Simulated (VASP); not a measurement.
# ScCo (Pm-3m) in VASP: a series of runs

The runs below take ScCo through single point, with PBEsol.

All numbers are computed with VASP 6.6.1; they aren't measurements. Logs are shortened: lines on timing, memory, paths and dates and some standing lists are left out, and cuts for length are marked.

**1. The cell of the first run**

The structure is cubic, space group Pm-3m (No. 221). Conventional cell: a = 3.145 Å, b = 3.145 Å, c = 3.145 Å, α = 90.00°, β = 90.00°, γ = 90.00°. Within 3.6 Å of Sc (site symmetry m-3m) lie 8 Co at 2.72 Å and 6 Sc at 3.15 Å. Co (site symmetry m-3m) has 8 Sc at 2.72 Å and 6 Co at 3.15 Å within 3.6 Å.

**2. Single point, PBEsol, collinear spin, zero start**

Input file INCAR:

```
SYSTEM = ScCo
PREC = Accurate
ENCUT = 600
EDIFF = 1E-6
ISMEAR = -1
SIGMA = 0.15
LREAL = .FALSE.
LASPH = .TRUE.
NELM = 200
ALGO = Normal
ISIF = 2
LWAVE = .FALSE.
LCHARG = .TRUE.
ISPIN = 2
MAGMOM = 0 0
LORBIT = 11
NUPDOWN = 0.0
LMAXMIX = 4
GGA = PS
LELF = .TRUE.
LVHAR = .TRUE.
NBANDS = 21
GGA_COMPAT = .FALSE.
```

Input file KPOINTS:

```
regular mesh
0
G
  10 10 10
  0 0 0
```

Input file POSCAR:

```
ScCo
1.0
    3.1450000000      0.0000000000      0.0000000000
    0.0000000000      3.1450000000      0.0000000000
    0.0000000000      0.0000000000      3.1450000000
Sc Co
1 1
Direct
    0.5000000000      0.5000000000      0.5000000000
    0.0000000000      0.0000000000      0.0000000000
```

Potentials or basis: VASP PAW PBE potentials, release 64 (Sc_sv, Co).

The run is started by

```
$ cat potpaw_PBE.64/Sc_sv/POTCAR potpaw_PBE.64/Co/POTCAR > POTCAR
$ mpirun -np 1 vasp_std > vasp.out
```

OUTCAR:

```text
SYSTEM = ScCo
   PREC = Accurate
   ENCUT = 600
   EDIFF = 1E-6
   ISMEAR = -1
   LREAL = .FALSE.
   LASPH = .TRUE.
   NELM = 200
   ISIF = 2
   ISPIN = 2
   LORBIT = 11
   NUPDOWN = 0.0
   GGA = PS

 ion  position               nearest neighbor table
   1  0.500  0.500  0.500-   2 2.72   2 2.72   2 2.72   2 2.72   2 2.72   2 2.72   2 2.72   2 2.72

   2  0.000  0.000  0.000-   1 2.72   1 2.72   1 2.72   1 2.72   1 2.72   1 2.72   1 2.72   1 2.72

  LATTYP: Found a simple cubic cell.
 ALAT       =     3.1450000000

  Lattice vectors:

 A1 = (   3.1450000000,   0.0000000000,   0.0000000000)
 A2 = (   0.0000000000,   3.1450000000,   0.0000000000)
 A3 = (   0.0000000000,   0.0000000000,   3.1450000000)

Analysis of symmetry for initial positions (statically):
=====================================================================
 Subroutine PRICEL returns:
 Original cell was already a primitive cell.

 Routine SETGRP: Setting up the symmetry group for a
 simple cubic supercell.

 Subroutine GETGRP returns: Found 48 space group operations
 (whereof 48 operations were pure point group operations)
 out of a pool of 48 trial point group operations.

The static configuration has the point symmetry O_h .

Analysis of symmetry for dynamics (positions and initial velocities):
=====================================================================
 Subroutine PRICEL returns:
 Original cell was already a primitive cell.

 Routine SETGRP: Setting up the symmetry group for a
 simple cubic supercell.

 Subroutine GETGRP returns: Found 48 space group operations
 (whereof 48 operations were pure point group operations)
 out of a pool of 48 trial point group operations.

The dynamic configuration has the point symmetry O_h .

Analysis of structural, dynamic, and magnetic symmetry:
=====================================================================
 Subroutine PRICEL returns:
 Original cell was already a primitive cell.

 Routine SETGRP: Setting up the symmetry group for a
 simple cubic supercell.

 Subroutine GETGRP returns: Found 48 space group operations
 (whereof 48 operations were pure point group operations)
 out of a pool of 48 trial point group operations.

The overall configuration has the point symmetry O_h .

 Subroutine INISYM returns: Found 48 space group operations
 (whereof 48 operations are pure point group operations),
 and found     1 'primitive' translations

----------------------------------------------------------------------------------------

                                     Primitive cell

  volume of cell :      31.1073

  direct lattice vectors                    reciprocal lattice vectors
     3.145000000  0.000000000  0.000000000     0.317965024  0.000000000  0.000000000
     0.000000000  3.145000000  0.000000000     0.000000000  0.317965024  0.000000000
     0.000000000  0.000000000  3.145000000     0.000000000  0.000000000  0.317965024

  length of vectors
     3.145000000  3.145000000  3.145000000     0.317965024  0.317965024  0.317965024

  position of ions in fractional coordinates (direct lattice)
     0.500000000  0.500000000  0.500000000
     0.000000000  0.000000000  0.000000000

  ion indices of the primitive-cell ions
   primitive index   ion index
                 1           1
                 2           2

----------------------------------------------------------------------------------------

 KPOINTS: regular mesh

Automatic generation of k-mesh.
 Grid dimensions read from file:
 generate k-points for:   10   10   10

 Generating k-lattice:

  Cartesian coordinates                     Fractional coordinates (reciprocal lattice)
     0.031796502  0.000000000  0.000000000     0.100000000  0.000000000  0.000000000
     0.000000000  0.031796502  0.000000000     0.000000000  0.100000000  0.000000000
     0.000000000  0.000000000  0.031796502     0.000000000  0.000000000  0.100000000

  Length of vectors
     0.031796502  0.031796502  0.031796502

  Shift w.r.t. Gamma in fractional coordinates (k-lattice)
     0.000000000  0.000000000  0.000000000

 Subroutine IBZKPT returns following result:
 ===========================================

 Found     56 irreducible k-points:

 Following reciprocal coordinates:
            Coordinates               Weight
  0.000000  0.000000  0.000000      1.000000
  0.100000  0.000000  0.000000      6.000000
  0.200000  0.000000  0.000000      6.000000
  0.300000  0.000000  0.000000      6.000000
  0.400000  0.000000  0.000000      6.000000
  0.500000  0.000000  0.000000      3.000000
[... 16 lines left out ...]
  0.200000  0.100000  0.100000     24.000000
  0.300000  0.100000  0.100000     24.000000
 [... further k-points ...]
   k-points           NKPTS =     56   k-points in BZ     NKDIM =     56   number of bands    NBANDS=     21
   number of dos      NEDOS =    301   number of ions     NIONS =      2
   total plane-waves  NPLWV =  21952
   dimension x,y,z NGX =    28 NGY =   28 NGZ =   28
   dimension x,y,z NGXF=    56 NGYF=   56 NGZF=   56
   ions per type =               1   1
   NGX,Y,Z   is equivalent  to a cutoff of  14.80, 14.80, 14.80 a.u.
   NGXF,Y,Z  is equivalent  to a cutoff of  29.60, 29.60, 29.60 a.u.
 SYSTEM =  ScCo
   PREC   = accura    normal or accurate (medium, high low for compatibility)
   ISTART =      0    job   : 0-new  1-cont  2-samecut
   ICHARG =      2    charge: 1-file 2-atom 10-const
   ISPIN  =      2    spin polarized calculation?
   LNONCOLLINEAR =      F non collinear calculations
   LSORBIT =      F    spin-orbit coupling
   LASPH  =      T    aspherical Exc in radial PAW
   ENCUT  =  600.0 eV  44.10 Ry    6.64 a.u.   6.28  6.28  6.28*2*pi/ulx,y,z
   NELM   =    200;   NELMIN=  2; NELMDL= -5     # of ELM steps
   EDIFF  = 0.1E-05   stopping-criterion for ELM
   LREAL  =      F    real-space projection
   EDIFFG = 0.1E-04   stopping-criterion for IOM
   NSW    =      0    number of steps for IOM
   IBRION =     -1    ionic relax: 0-MD 1-quasi-New 2-CG
   NFREE  =      0    steps in history (QN), initial steepest desc. (CG)
   ISIF   =      2    stress and relaxation
   ISYM   =      2    0-nonsym 1-usesym 2-fastsym
   POTIM  = 0.5000    time-step for ionic-motion
   TEBEG  =    0.0;   TEEND  =   0.0 temperature during run
   PSTRESS=    0.0 pullay stress
   NELECT =      20.0000    total number of electrons
   NUPDOWN=       0.0000    fix difference up-down
   EMIN   =  10.00;   EMAX   =-10.00  energy-range for DOS
   EFERMI =   0.00;   METHOD = LEGACY
   ISMEAR =    -1;   SIGMA  =   0.15  broadening in eV -4-tet -1-fermi 0-gaus
   EFERMI_NEDOS =   21; number of points for ismear=-14 and -15
   IALGO  =     38    algorithm
   IMIX   =      4    mixing-type and parameters
     AMIX     =   0.40;   BMIX     =  1.00
     AMIX_MAG =   1.60;   BMIX_MAG =  1.00
  volume/ion in A,a.u.               =      15.55       104.96
  Fermi-wavevector in a.u.,A,eV,Ry     =   1.412963  2.670113 27.163555  1.996465
  Thomas-Fermi vector in A             =   2.534658
   LORBIT       =     11    0 simple, 1 ext, 2 COOP (PROOUT), +10 PAW based schemes
   GGA     = PS    functional components
   LHFCALC =     F    Hartree Fock is set to
   AEXX    =    0.0000 exact exchange contribution
   IVDW    =     0    specifies the selected vdW correction
   LEPSILON=     F    determine dielectric tensor
   LRPA    =     F    only Hartree local field effects (RPA)
 spin polarized calculation
  energy-cutoff  :      600.00
  volume of cell :       31.11
 maximum number of plane-waves:      1064
 NGX is ok and might be reduce to    28
   NGX = 13   NGY = 13   NGZ = 13

 number of electron      20.0000003 magnetization      -0.0000000

 number of electron      20.0000003 magnetization       0.0000000

 Free energy of the ion-electron system (eV)
  ---------------------------------------------------
  ext. energy  EPLUGINS =         0.00000000
  ---------------------------------------------------
  free energy    TOTEN  =       -15.05625638 eV

  energy without entropy =      -14.95594814  energy(sigma->0) =      -15.00610226

 E-fermi :   6.3015     XC(G=0): -11.8350

 val. band max:        6.2439869761   @ k =   0.5000   0.4000   0.4000
 cond. band min:       6.3118930958   @ k =   0.5000   0.4000   0.3000
 fundamental gap:      0.0679061197
 Fermi energy:         6.3014969930

 spin component 1

 k-point     1 :       0.0000    0.0000    0.0000
  band No.  band energies     occupation
      1     -42.2988      1.00000
      2     -20.8884      1.00000
      3     -20.8884      1.00000
      4     -20.8884      1.00000
      5      -0.1998      1.00000
      6       3.6776      1.00000
[... 13 lines left out ...]
     20      21.3830      0.00000
     21      23.6458      0.00000
[... 529 lines left out ...]
 k-point    24 :       0.3000    0.1000    0.1000
  band No.  band energies     occupation
      1     -42.2693      1.00000
      2     -21.1070      1.00000
      3     -20.9009      1.00000
      4     -20.8983      1.00000
      5       1.6159      1.00000
      6       4.2178      1.00000
[... 13 lines left out ...]
     20      23.0082      0.00000
     21      23.2855      0.00000

 [... further k-points ...]

 spin component 2

 k-point     1 :       0.0000    0.0000    0.0000
  band No.  band energies     occupation
      1     -42.2988      1.00000
      2     -20.8884      1.00000
      3     -20.8884      1.00000
      4     -20.8884      1.00000
      5      -0.1998      1.00000
      6       3.6776      1.00000
[... 13 lines left out ...]
     20      21.3830      0.00000
     21      23.6458      0.00000
[... 529 lines left out ...]
 k-point    24 :       0.3000    0.1000    0.1000
  band No.  band energies     occupation
      1     -42.2693      1.00000
      2     -21.1070      1.00000
      3     -20.9009      1.00000
      4     -20.8983      1.00000
      5       1.6159      1.00000
      6       4.2178      1.00000
[... 13 lines left out ...]
     20      23.0082      0.00000
     21      23.2855      0.00000

 [... further k-points ...]

------------------------ aborting loop because EDIFF is reached ----------------------------------------

  FORCE on cell =-STRESS in cart. coord.  units (eV):
  Direction    XX          YY          ZZ          XY          YZ          ZX
  --------------------------------------------------------------------------------------
  -------------------------------------------------------------------------------------
  Total       -1.4607692     -1.4607692     -1.4607692      0.0000000     -0.0000000      0.0000000
  in kB      -75.2367862    -75.2367862    -75.2367862      0.0000000     -0.0000000      0.0000000
  external PRESSURE =     -75.2367862 kB  Pullay stress =       0.0000000 kB

 VOLUME and BASIS-vectors are now :
 -----------------------------------------------------------------------------
  energy-cutoff  :      600.00
  volume of cell :       31.11
      direct lattice vectors                 reciprocal lattice vectors
     3.145000000  0.000000000  0.000000000     0.317965024  0.000000000  0.000000000
     0.000000000  3.145000000  0.000000000     0.000000000  0.317965024  0.000000000
     0.000000000  0.000000000  3.145000000     0.000000000  0.000000000  0.317965024

 POSITION                                       TOTAL-FORCE (eV/Angst)
 -----------------------------------------------------------------------------------
      1.57250      1.57250      1.57250         0.000000      0.000000      0.000000
      0.00000      0.00000      0.00000         0.000000      0.000000      0.000000
 -----------------------------------------------------------------------------------
    total drift:                                0.000000      0.000000      0.000000

  FREE ENERGIE OF THE ION-ELECTRON SYSTEM (eV)
  ---------------------------------------------------
  free  energy   TOTEN  =       -15.0562563770 eV

  energy  without entropy=      -14.9559481382  energy(sigma->0) =      -15.00610226

 total charge

# of ion       s       p       d       tot
------------------------------------------
    1        2.283   6.183   1.099   9.565
    2        0.484   0.322   7.366   8.171
--------------------------------------------------
tot          2.767   6.505   8.464  17.736

 magnetization (x)

# of ion       s       p       d       tot
------------------------------------------
    1        0.000  -0.000  -0.000  -0.000
    2        0.000  -0.000   0.000   0.000
--------------------------------------------------
tot          0.000  -0.000   0.000   0.000
```

Run time: 59 s. Hardware: 1 thread of Intel Xeon Platinum 8559C (Emerald Rapids), shared host; peak memory 0.21 GiB.

Results:

```
Free energy                                           : -15.0563 eV
Pressure                                              : -7.5 GPa
Net moment                                            : 0.00 μB per cell
Valence electrons inside the program's atomic spheres : Sc 9.56; Co 8.17
```

Caveat: the cell stands under tension; the PAW data sets were made with another functional, which shifts forces and pressure a little; the total moment is fixed, so each spin has its own Fermi level.

**3. Single point, PBEsol, collinear spin**

Input file INCAR:

```
ALGO = Normal ; EDIFF = 1E-6
ENCUT = 600 ; GGA = PS
GGA_COMPAT = False ; ISIF = 2
ISMEAR = -1 ; ISPIN = 2
LASPH = True ; LCHARG = False
LMAXMIX = 4 ; LORBIT = 11
LREAL = False ; LWAVE = False
MAGMOM = -0.1 1.05 ; NBANDS = 21
NELM = 200 ; NUPDOWN = 0.8
PREC = Accurate ; SIGMA = 0.15
```

Input file KPOINTS:

```
k-points
0
Gamma
  10 10 10
```

POSCAR is that of step 2.

Potentials or basis: VASP PAW PBE potentials, release 64 (Sc_sv, Co).

The run is started by

```
$ cat potpaw_PBE.64/Sc_sv/POTCAR potpaw_PBE.64/Co/POTCAR > POTCAR
$ mpirun -np 1 vasp_std > vasp.out
```

Run time: 60 s. Hardware: 1 thread of Intel Xeon Platinum 8559C (Emerald Rapids), shared host; peak memory 0.22 GiB.

Results (log left out):

| Quantity | Value |
| --- | --- |
| Free energy | -14.9628 eV |
| Pressure | -4.6 GPa |
| Net moment | 0.80 μB per cell |
| Site moments | Sc -0.11; Co +0.94 μB |
| Valence electrons inside the program's atomic spheres | Sc 9.58; Co 8.16 |

Caveat: the cell stands under tension; the PAW data sets were made with another functional, which shifts forces and pressure a little; the total moment is fixed, so each spin has its own Fermi level and the state may be an excited one.
